In WSe₂ each tungsten atom sits in a trigonal prism of six selenium atoms. Strong W–Se bonds hold each Se–W–Se layer together, while weak dispersion forces hold one layer to the next. The 2H crystal has two layers per cell, so the layer spacing is c/2. Rolled up, such layers form the multiwall tubes of "Nanotubes from Ternary WS2(1–x)Se2x Alloys: Stoichiometry Modulated Tunable Optical Properties" (2022, doi:10.1021/jacs.2c03187), from which two values for pure WSe₂ tubes are taken:

| quantity, as the paper describes it | measured | unit | conditions | method | source |
| --- | --- | --- | --- | --- | --- |
| interlayer distance: layer spacing in nanotube wall | 6.6 | Å | – | high-resolution TEM; single multiwall nanotube | this paper |
| Raman mode: E2g and A1g, nearly overlapping | ≈253 | cm⁻¹ | – | Raman spectroscopy, 633 nm excitation; individual multiwall nanotube | this paper |

The spacing was read from an electron micrograph of one tube and is given without an error. The Raman line is assigned to E2g and A1g together, visibly split under this near-resonant red light.

**(a) Both quantities are to be computed with VASP for the flat, infinite 2H crystal. Which levels of theory should be tried, and why?**

*Solution.* The spacing tests the weak attraction between layers, the Raman line the stiff bonds within them. PBE lacks dispersion and should leave the layers too far apart. LDA and PBEsol lack it too, but often bind layers through an error of the right sign. r2SCAN catches only the medium-range part. D3(BJ), rVV10 and rev-vdW-DF2 add the long-range part, D3 at almost no expected cost, the other two at more.

Phonons by finite displacements are available from three levels; PBE and r2SCAN phonons, like an optB86b-vdW relaxation, did not finish in time. The meta-GGA and nonlocal levels have no linear-response run, hence no dielectric constants, Born charges or longitudinal modes. A1g carries no dipole and needs none of these.

**(b) The results are given below. Where in the structure does PBE fail, and how is a spacing read from a run?**

| quantity | level | computed | measured | computed − measured | CPU time in min (processor) |
| --- | --- | --- | --- | --- | --- |
| Layer spacing (nanotube wall) (Å) | PBE, coarse k mesh, 300 eV | 7.325 | 6.6 | +0.725 (+11.0 %) | – |
|  | LDA | 6.411 |  | −0.189 (−2.9 %) | – |
|  | PBE | 7.458 |  | +0.858 (+13.0 %) | – |
|  | PBE+D3(BJ) | 6.396 |  | −0.204 (−3.1 %) | – |
|  | PBEsol | 6.610 |  | +0.010 (+0.2 %) | – |
|  | r2SCAN | 6.876 |  | +0.276 (+4.2 %) | – |
|  | r2SCAN+rVV10 | 6.587 |  | −0.013 (−0.2 %) | – |
|  | rev-vdW-DF2 | 6.549 |  | −0.051 (−0.8 %) | – |
| E2g/A1g Raman line (computed A1g) (cm⁻¹) | LDA | 252.3 | ≈253 | −0.7 | 26 (Xeon 8488C) |
|  | PBE+D3(BJ) | 250.8 |  | −2.2 | 29 (Xeon 8559C) |
|  | rev-vdW-DF2 | 245.0 |  | −8.0 | 62 (Xeon 6975P) |

*Solution.* The failure lies between the layers. At the full settings, the Se–Se distance across one layer varies only from 3.326 to 3.374 Å among the functionals, but the empty gap between layers runs from 3.024 Å (PBE+D3) to 4.098 Å (PBE). Adding D3 to PBE shortens the spacing by 1.062 Å; adding rVV10 to r2SCAN shortens it by 0.289 Å.

The first r2SCAN relaxation shows how such a number arises:

The input:

```
=== INCAR ===
SYSTEM = WSe2
ALGO = Normal
EDIFF = 1E-6
EDIFFG = -0.01
ENCUT = 600
IBRION = 2
ISIF = 3
ISMEAR = 0
KPAR = 2
LASPH = .True.
LCHARG = .False.
LMIXTAU = .True.
LREAL = .False.
LWAVE = .False.
METAGGA = R2SCAN
NELM = 80
NSW = 90
PREC = Accurate
SIGMA = 0.03
=== KPOINTS ===
k-points
0
Gamma
  9 9 2
  0 0 0
=== POSCAR ===
WSe2
1.0
    3.2900000000      0.0000000000      0.0000000000
   -1.6450000000      2.8492235785      0.0000000000
    0.0000000000      0.0000000000     12.9700000000
W Se
2 4
Direct
    0.3333333333      0.6666666667      0.2500000000
    0.6666666667      0.3333333333      0.7500000000
    0.3333333333      0.6666666667      0.6210000000
    0.6666666667      0.3333333333      0.1210000000
    0.3333333333      0.6666666667      0.8790000000
    0.6666666667      0.3333333333      0.3790000000
=== PAW datasets ===
W_sv Se (PBE set)
```

Launched with:

```
mpirun -np 2 vasp_std > vasp.out
```

What it prints ([...] marks what is left out):

```
--- OSZICAR ---
   1 F= -.16353483E+03 E0= -.16353483E+03  d E =-.163535E+03
   2 F= -.16353308E+03 E0= -.16353308E+03  d E =0.174725E-02
   3 F= -.16354947E+03 E0= -.16354947E+03  d E =-.146453E-01
[...]
  11 F= -.16359390E+03 E0= -.16359390E+03  d E =-.667443E-03
  12 F= -.16359390E+03 E0= -.16359390E+03  d E =0.174472E-05
  13 F= -.16359404E+03 E0= -.16359404E+03  d E =-.137238E-03
--- OUTCAR ---
 The point group associated with its full space group is D_6h.
 Subroutine INISYM returns: Found 24 space group operations
 Found     24 irreducible k-points:
[...]
  in kB        0.1734616      0.1734616      0.0523973      0.0000000     -0.0000000      0.0000000
  external PRESSURE =       0.1331068 kB  Pullay stress =       0.0000000 kB
[...]
 VOLUME and BASIS-vectors are now :
  energy-cutoff  :      600.00
  volume of cell :      131.07
      direct lattice vectors                 reciprocal lattice vectors
     3.317487529  0.000000000  0.000000000     0.301432934  0.174032386  0.000000000
    -1.658743765  2.873028477  0.000000000    -0.000000000  0.348064771  0.000000000
    -0.000000000 -0.000000000 13.751150906    -0.000000000 -0.000000000  0.072721186
[...]
 POSITION                                       TOTAL-FORCE (eV/Angst)
     -0.00000      1.91535      3.43779        -0.000000      0.000000      0.000000
      1.65874      0.95768     10.31336         0.000000     -0.000000      0.000000
     -0.00000      1.91535      8.65049         0.000000     -0.000000     -0.008369
      1.65874      0.95768      1.77492        -0.000000      0.000000     -0.008369
     -0.00000      1.91535     11.97623         0.000000     -0.000000      0.008369
      1.65874      0.95768      5.10066        -0.000000      0.000000      0.008369
[...]
  FREE ENERGIE OF THE ION-ELECTRON SYSTEM (eV)
  free  energy   TOTEN  =      -163.5940395505 eV
  energy  without entropy=     -163.5940395505  energy(sigma->0) =     -163.59403955
[...]
 reached required accuracy - stopping structural energy minimisation
[...]
```

The run used 22 min of wall time (44 min of CPU time) on 2 MPI ranks of Intel Xeon 6975P-C (Granite Rapids), shared host; peak memory 0.37 GiB.

`ISIF = 3` frees both cell and atoms, and `METAGGA = R2SCAN` stands without any dispersion term. The run reports that the required accuracy was reached. Half the third lattice vector, 13.751 Å, is the tabled 6.876 Å. On the way c grew by 0.78 Å, yet the energies `F` fell by only about 0.06 eV per cell. In so shallow a valley small errors move the layers far. The coarse PBE run, with fewer k points, a lower cutoff and another tungsten dataset, lands 0.133 Å below the full one, nearer to experiment because of its cruder settings, not better physics.

**(c) PBEsol and r2SCAN+rVV10 meet the measured spacing within 0.2 %. Do they therefore describe WSe₂ best, and what does the Raman line add?**

*Solution.* The spacing does not show it. The measured value is given only to 0.1 Å, so rounding alone allows about 0.05 Å either way; it cannot rank these two levels, nor clearly set them above rev-vdW-DF2. Besides, a tube wall is not a flat crystal, and the paper cautions that 2H stacking can hold in it only locally, since each wall has a different number of atoms. For WS₂ the paper finds 6.32 Å in tubes and 6.20 Å in flakes by X-ray diffraction, and ascribes the difference to the strain of the curved layers. A similar 0.12 Å here would put flat WSe₂ near 6.48 Å, which is also its usual value (recalled). Against that, PBEsol is 0.13 Å too long, r2SCAN+rVV10 0.11 Å and rev-vdW-DF2 0.07 Å, while LDA is 0.07 Å and PBE+D3 0.08 Å too short. Thermal and zero-point expansion, absent from the runs, would lengthen the computed spacings by roughly 0.02 to 0.04 Å (a recalled size), which helps the two short ones. PBE and plain r2SCAN remain far too long on either reading.

The Raman line cannot judge PBEsol or r2SCAN+rVV10, for which there are no phonons. Among the three levels that have them, LDA's A1g is closest, only 0.7 cm⁻¹ low, though the measured line is itself approximate. If the line is instead the mean of A1g and E2g, the shortfalls become about 3 (LDA), 6 (PBE+D3) and 11 cm⁻¹ (rev-vdW-DF2). Anharmonicity typically lowers such modes slightly, by very roughly 1 % as recalled, so a faultless harmonic value should lie above the measured one, and every shortfall is really somewhat larger. The frequencies fall as the computed W–Se bond lengthens, from 2.514 Å (LDA) through 2.536 Å to 2.546 Å, which suggests bonds that are too soft in rev-vdW-DF2, though the gap between the layers changes as well and is widest at that level, so the runs do not isolate the cause.

The flat crystal's two modes usually lie near 250 cm⁻¹ (recalled), and the paper cites earlier work on WSe₂ that puts the merged line at 253 cm⁻¹ under light of shorter wavelength. The tube's line has thus hardly moved, although its walls may stand about 2 % further apart. That would fit a picture in which rolling up the layers loosens the soft gap between them and leaves the bonds inside nearly untouched, but a spacing read from one image does not prove it. The paper also plots layer spacings from X-ray diffraction, pure WSe₂ tubes included, which would be the better check; its text gives no number for them, nor a matching pair of WSe₂ tubes and flakes.
